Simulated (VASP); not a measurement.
# SrMg in VASP: notebook

SrMg is run at these levels: PBEsol; tasks: single point.

Everything below comes from runs of VASP 6.6.1. Logs are shortened: lines on timing, memory, paths and dates and some standing lists are left out, and cuts for length are marked.

**1. The cell of the first run**

The structure is monoclinic, space group C2 (No. 5). The conventional cell has a = 3.886 Å, b = 7.055 Å, c = 5.504 Å, α = 90.00°, β = 90.12°, γ = 90.00°. Sr (site symmetry 2) has 6 Mg at 3.55 to 3.66 Å and 6 Sr at 3.89 to 4.03 Å within 4.7 Å. Within 4.7 Å of Mg (site symmetry 2) lie 6 Sr at 3.55 to 3.66 Å and 6 Mg at 3.89 to 4.03 Å.

**2. Single point, PBEsol (strained and its atoms moved)**

Contents of INCAR:

```
PREC = Accurate
ENCUT = 520
EDIFF = 1E-7
ISMEAR = 0
SIGMA = 0.1
LREAL = False
LASPH = True
NELM = 100
ALGO = Normal
ISIF = 2
LWAVE = False
LCHARG = False
GGA = PS
NBANDS = 13
```

Contents of KPOINTS:

```
regular mesh
0
Gamma
  12 12 8
```

Contents of POSCAR:

```
SrMg
1.0
    4.0261893045      0.0810334867     -0.0021068707
   -1.9429175943      3.3652460613      0.0042114029
   -0.0029064776      0.0050304420      5.5043655302
Sr Mg
1 1
Direct
   -0.0085498027     -0.0042749013      0.0000000000
    0.6752164727      0.3376082313      0.5000000000
```

Potentials or basis: VASP PAW PBE potentials, release 64 (Sr_sv, Mg).

Command:

```sh
$ cat potpaw_PBE.64/Sr_sv/POTCAR potpaw_PBE.64/Mg/POTCAR > POTCAR
$ mpirun -np 1 vasp_std > vasp.out
```

OUTCAR:

```text
PREC = Accurate
   ENCUT = 520
   EDIFF = 1E-7
   ISMEAR = 0
   LREAL = False
   LASPH = True
   NELM = 100
   ISIF = 2
   GGA = PS

 ion  position               nearest neighbor table
   1  0.991  0.996  0.000-   2 3.55   2 3.55   2 3.55   2 3.55   2 3.66   2 3.66
   2  0.675  0.338  0.500-   1 3.55   1 3.55   1 3.55   1 3.55   1 3.66   1 3.66

  LATTYP: Found a base centered monoclinic cell.
 ALAT       =     3.8858496583
 B/A-ratio  =     1.8154600872
 C/A-ratio  =     1.4165160982
 COS(beta)  =    -0.0021392540

  Lattice vectors:

 A1 = (  -2.0832717102,  -3.4462795480,  -0.0021045322)
 A2 = (   4.0261893045,   0.0810334867,  -0.0021068707)
 A3 = (  -0.0029064776,   0.0050304420,   5.5043655302)

Analysis of symmetry for initial positions (statically):
=====================================================================
 Subroutine PRICEL returns:
 Original cell was already a primitive cell.

 Routine SETGRP: Setting up the symmetry group for a
 base centered monoclinic supercell.

 Subroutine GETGRP returns: Found  2 space group operations
 (whereof  2 operations were pure point group operations)
 out of a pool of  4 trial point group operations.

The static configuration has the point symmetry C_2 .

Analysis of symmetry for dynamics (positions and initial velocities):
=====================================================================
 Subroutine PRICEL returns:
 Original cell was already a primitive cell.

 Routine SETGRP: Setting up the symmetry group for a
 base centered monoclinic supercell.

 Subroutine GETGRP returns: Found  2 space group operations
 (whereof  2 operations were pure point group operations)
 out of a pool of  4 trial point group operations.

The dynamic configuration has the point symmetry C_2 .

 Subroutine INISYM returns: Found  2 space group operations
 (whereof  2 operations are pure point group operations),
 and found     1 'primitive' translations

----------------------------------------------------------------------------------------

                                     Primitive cell

  volume of cell :      75.4458

  direct lattice vectors                    reciprocal lattice vectors
     4.026189304  0.081033487 -0.002106871     0.245520852  0.141750937  0.000000096
    -1.942917594  3.365246061  0.004211403    -0.005912170  0.293742052 -0.000271573
    -0.002906478  0.005030442  5.504365530     0.000098500 -0.000170486  0.181674189

  length of vectors
     4.027005237  3.885849658  5.504368596     0.283502763  0.293801669  0.181674296

  position of ions in fractional coordinates (direct lattice)
[... 85 lines left out ...]
   ISIF   =      2    stress and relaxation
   ISYM   =      2    0-nonsym 1-usesym 2-fastsym
   POTIM  = 0.5000    time-step for ionic-motion
   TEBEG  =    0.0;   TEEND  =   0.0 temperature during run
   PSTRESS=    0.0 pullay stress
   NELECT =      12.0000    total number of electrons
   NUPDOWN=      -1.0000    fix difference up-down
   EMIN   =  10.00;   EMAX   =-10.00  energy-range for DOS
   EFERMI =   0.00;   METHOD = LEGACY
   ISMEAR =     0;   SIGMA  =   0.10  broadening in eV -4-tet -1-fermi 0-gaus
   EFERMI_NEDOS =   21; number of points for ismear=-14 and -15
   IALGO  =     38    algorithm
   IMIX   =      4    mixing-type and parameters
     AMIX     =   0.40;   BMIX     =  1.00
     AMIX_MAG =   1.60;   BMIX_MAG =  1.00
  volume/ion in A,a.u.               =      37.72       254.57
  Fermi-wavevector in a.u.,A,eV,Ry     =   0.887000  1.676187 10.704637  0.786769
  Thomas-Fermi vector in A             =   2.008240
   LORBIT       =      0    0 simple, 1 ext, 2 COOP (PROOUT), +10 PAW based schemes
   GGA     = PS    functional components
   LHFCALC =     F    Hartree Fock is set to
   AEXX    =    0.0000 exact exchange contribution
   IVDW    =     0    specifies the selected vdW correction
   LEPSILON=     F    determine dielectric tensor
   LRPA    =     F    only Hartree local field effects (RPA)
 non-spin polarized calculation
 Gauss-broadening in eV      SIGMA  =   0.10
  energy-cutoff  :      520.00
  volume of cell :       75.45
 maximum number of plane-waves:      2053
 NGX is ok and might be reduce to    30
   NGX = 15   NGY = 15   NGZ = 21

 number of electron      12.0000000 magnetization

 Free energy of the ion-electron system (eV)
  ---------------------------------------------------
  ext. energy  EPLUGINS =         0.00000000
  ---------------------------------------------------
  free energy    TOTEN  =        -3.31384944 eV

  energy without entropy =       -3.30763091  energy(sigma->0) =       -3.31074018

 E-fermi :   1.8078     XC(G=0):  -7.9064

 val. band max:        1.7988855068   @ k =   0.0000   0.5000   0.3750
 cond. band min:       1.8149021294   @ k =   0.5000  -0.1667   0.3750
 fundamental gap:      0.0160166226
 Fermi energy:         1.8078304819

 k-point     1 :       0.0000    0.0000    0.0000
  band No.  band energies     occupation
      1     -34.2447      2.00000
      2     -16.3031      2.00000
      3     -16.1386      2.00000
      4     -16.1232      2.00000
      5      -3.0396      2.00000
      6       1.2843      2.00000
      7       2.2615      0.00000
      8       4.1691      0.00000
      9       4.7304      0.00000
     10       6.2102      0.00000
     11       6.3373      0.00000
     12       7.8209      0.00000
     13       8.7958      0.00000
[... 354 lines left out ...]
  band No.  band energies     occupation
      1     -34.2201      2.00000
      2     -16.3739      2.00000
      3     -16.2747      2.00000
      4     -16.2538      2.00000
      5      -0.6450      2.00000
      6       1.6887      1.90809
      7       2.3286      0.00000
      8       2.3887      0.00000
      9       4.0456      0.00000
     10       4.3621      0.00000
     11       5.4192      0.00000
     12       7.1561      0.00000
     13       7.8804      0.00000

 [... further k-points ...]
[... 5 lines left out ...]
  --------------------------------------------------------------------------------------
  -------------------------------------------------------------------------------------
  Total       -0.1449286      0.1509949      0.2971714     -0.2562771     -0.0148094      0.0085502
  in kB       -3.0777220      3.2065468      6.3107705     -5.4423347     -0.3144943      0.1815722
  external PRESSURE =       2.1465318 kB  Pullay stress =       0.0000000 kB

 VOLUME and BASIS-vectors are now :
 -----------------------------------------------------------------------------
  energy-cutoff  :      520.00
  volume of cell :       75.45
      direct lattice vectors                 reciprocal lattice vectors
     4.026189304  0.081033487 -0.002106871     0.245520852  0.141750937  0.000000096
    -1.942917594  3.365246061  0.004211403    -0.005912170  0.293742052 -0.000271573
    -0.002906478  0.005030442  5.504365530     0.000098500 -0.000170486  0.181674189

 POSITION                                       TOTAL-FORCE (eV/Angst)
 -----------------------------------------------------------------------------------
      2.05715      3.43120      0.00210         0.113723      0.065658     -0.000000
      2.06115      1.19337      2.75218        -0.113723     -0.065658      0.000000
 -----------------------------------------------------------------------------------
    total drift:                                0.000425      0.000247      0.000001

  FREE ENERGIE OF THE ION-ELECTRON SYSTEM (eV)
  ---------------------------------------------------
  free  energy   TOTEN  =        -3.3138494409 eV

  energy  without entropy=       -3.3076309105  energy(sigma->0) =       -3.31074018
```

It took 2.5 min on 1 thread of AMD EPYC 9R45 (Zen 5), shared host; peak memory 0.44 GiB.

Results:

```
Free energy            : -3.3138 eV
Pressure               : 0.2 GPa
Largest force          : 0.131 eV/Å
Band gap on the k mesh : zero (band 6 reaches 2.17 eV, above the bottom of band 7 at 1.21 eV)
```

Forces on the atoms (eV/Å):
```
Sr   0.114  0.066  0.000
Mg  -0.114 -0.066  0.000
```

Stress tensor (GPa, compression positive):
```
-0.31 -0.54  0.02
-0.54  0.32 -0.03
 0.02 -0.03  0.63
```

Levels at points of the mesh, in eV from the Fermi level:
| k point | band 3 | band 4 | band 5 | band 6 | band 7 | band 8 | band 9 | band 10 |
| --- | --- | --- | --- | --- | --- | --- | --- | --- |
| (0.00, 0.00, 0.00) | -17.95 | -17.93 | -4.85 | -0.52 | 0.45 | 2.36 | 2.92 | 4.40 |
| (0.50, 0.00, 0.00) | -18.07 | -17.99 | -2.19 | -1.37 | 0.26 | 0.69 | 3.70 | 3.78 |
| (0.00, 0.50, 0.00) | -18.06 | -18.02 | -1.93 | -1.25 | 0.27 | 0.71 | 3.48 | 3.94 |
| (0.00, 0.00, 0.50) | -17.95 | -17.93 | -3.72 | -3.00 | 2.07 | 2.49 | 3.04 | 3.86 |
| (0.50, 0.00, 0.50) | -18.07 | -17.99 | -1.95 | -0.64 | -0.60 | 0.64 | 2.75 | 2.91 |
| (0.00, 0.50, 0.50) | -18.06 | -18.02 | -1.81 | -0.52 | -0.43 | 0.82 | 2.49 | 2.84 |

Caveat: the cell differs from its parent crystal (strained and its atoms moved); the PAW data sets were made with another functional, which shifts forces and pressure a little.

**3. Single point, PBEsol (strained)**

Contents of INCAR:

```
SYSTEM = SrMg
PREC = Accurate
ENCUT = 520
EDIFF = 1E-6
ISMEAR = 0
SIGMA = 0.1
LREAL = .False.
LASPH = .True.
NELM = 100
ALGO = Normal
ISIF = 2
LWAVE = .False.
LCHARG = .True.
GGA = PS
LELF = .True.
LVHAR = .True.
NBANDS = 13
```

Contents of KPOINTS:

```
regular mesh
0
Gamma
  12 12 8
  0 0 0
```

Contents of POSCAR:

```
SrMg
1.0
    4.1506567401      0.0000000000      0.0000000000
   -2.0753283701      3.5945741794      0.0000000000
    0.0000000000      0.0000000000      5.5582471534
Sr Mg
1 1
Direct
    0.0000000000      0.0000000000      0.0000000000
    0.6666666700      0.3333333300      0.5000000000
```

Potentials or basis: VASP PAW PBE potentials, release 64 (Sr_sv, Mg).

Command:

```sh
$ cat potpaw_PBE.64/Sr_sv/POTCAR potpaw_PBE.64/Mg/POTCAR > POTCAR
$ mpirun -np 1 vasp_std > vasp.out
```

Wall time 51 s (1 thread of AMD EPYC 9R45 (Zen 5), shared host); peak memory 0.25 GiB.

The run converged. Its results:

```
Free energy            : -3.2922 eV
Pressure               : -1.2 GPa
Band gap on the k mesh : zero (band 6 reaches 1.91 eV, above the bottom of band 7 at 0.99 eV)
```

Stress tensor (GPa, compression positive):
```
-1.38  0.00  0.00
 0.00 -1.38  0.00
 0.00  0.00 -0.78
```

Levels at points of the mesh, in eV from the Fermi level:
| k point | band 2 | band 3 | band 4 | band 5 | band 6 | band 7 | band 8 | band 9 | band 10 | band 11 |
| --- | --- | --- | --- | --- | --- | --- | --- | --- | --- | --- |
| (0.00, 0.00, 0.00) | -18.26 | -18.15 | -18.15 | -4.61 | -0.34 | 0.54 | 2.48 | 2.48 | 4.14 | 4.14 |
| (0.50, 0.00, 0.00) | -18.35 | -18.23 | -18.19 | -2.04 | -1.28 | 0.42 | 0.81 | 3.38 | 3.73 | 3.84 |
| (0.00, 0.00, 0.50) | -18.27 | -18.14 | -18.14 | -3.52 | -2.84 | 2.22 | 2.64 | 2.64 | 3.60 | 3.60 |
| (0.50, 0.00, 0.50) | -18.35 | -18.24 | -18.19 | -1.80 | -0.51 | -0.45 | 0.61 | 2.38 | 2.78 | 4.91 |

Caveat: the cell differs from its parent crystal (strained); the PAW data sets were made with another functional, which shifts forces and pressure a little.

**4. Single point, PBEsol (one atom moved)**

Contents of INCAR:

```
ALGO     = Normal         # electronic algorithm
EDIFF    = 1E-6           # SCF threshold, eV
ENCUT    = 520            # plane-wave cutoff, eV
GGA      = PS             # functional
ISIF     = 2              # what is computed and relaxed
ISMEAR   = 0              # smearing method
LASPH    = T              # aspherical terms in the spheres
LCHARG   = T              # write CHGCAR
LELF     = T              # ELF
LREAL    = F              # projectors in reciprocal space
LVHAR    = T            
LWAVE    = F              # write WAVECAR
NBANDS   = 13             # bands
NELM     = 100            # most SCF steps
PREC     = Accurate       # precision mode
SIGMA    = 0.1            # smearing width, eV
```

Contents of KPOINTS:

```
k-points
0
Gamma
  12 12 8
```

Contents of POSCAR:

```
SrMg
1.0
    4.0516743361      0.0000000000      0.0000000000
   -2.0258371681      3.5088529030      0.0000000000
    0.0000000000      0.0000000000      5.5893800000
Sr Mg
1 1
Direct
    0.0000000000      0.0000000000      0.0161019648
    0.6666666700      0.3333333300      0.5000000000
```

Command:

```sh
$ cat potpaw_PBE.64/Sr_sv/POTCAR potpaw_PBE.64/Mg/POTCAR > POTCAR
$ mpirun -np 1 vasp_std > vasp.out
```

Wall time 62 s (1 thread of AMD EPYC 9R45 (Zen 5), shared host); peak memory 0.27 GiB.

It converged, with:

* Free energy: -3.3101 eV
* Pressure: -0.6 GPa
* Largest force: 0.163 eV/Å
* Band gap on the k mesh: zero (band 6 reaches 1.96 eV, above the bottom of band 7 at 1.16 eV)

Forces on the atoms (eV/Å):
```
Sr   0.000  0.000 -0.163
Mg   0.000  0.000  0.163
```

Stress tensor (GPa, compression positive):
```
-0.77  0.00  0.00
 0.00 -0.77  0.00
 0.00  0.00 -0.40
```

Levels at points of the mesh, in eV from the Fermi level:
| k point | band 4 | band 5 | band 6 | band 7 | band 8 | band 9 |
| --- | --- | --- | --- | --- | --- | --- |
| (0.00, 0.00, 0.00) | -18.05 | -4.72 | -0.49 | 0.42 | 2.57 | 2.57 |
| (0.50, 0.00, 0.00) | -18.11 | -2.00 | -1.27 | 0.32 | 0.75 | 3.47 |
| (0.00, 0.00, 0.50) | -18.05 | -3.65 | -2.93 | 2.06 | 2.70 | 2.70 |
| (0.50, 0.00, 0.50) | -18.11 | -1.81 | -0.57 | -0.44 | 0.67 | 2.55 |

Caveat: the cell differs from its parent crystal (one atom moved); the PAW data sets were made with another functional, which shifts forces and pressure a little.

**5. The runs side by side**

```tsv
cell	gap on the mesh (eV)	pressure (GPa)	largest force (eV/Å)
a = 4.027, b = 3.886, c = 5.504 Å, angles 89.9, 90.1, 118.8°, 2 atoms	none	0.2	0.13
a = 4.151, b = 4.151, c = 5.558 Å, angles 90.0, 90.0, 120.0°, 2 atoms	none	-1.2	-
a = 4.052, b = 4.052, c = 5.589 Å, angles 90.0, 90.0, 120.0°, 2 atoms	none	-0.6	0.16
```

Alike in all rows: task single point; level PBEsol; potentials or basis VASP PAW PBE potentials, release 64 (Sr_sv, Mg); no spin polarisation; k mesh 12 × 12 × 8; cutoff (eV) 520; smearing gaussian 0.1 eV.

Caveats: the PAW data sets were made with another functional, which shifts forces and pressure a little.

Total energies depend on the potentials used, so only differences within one code and one set of settings carry meaning.
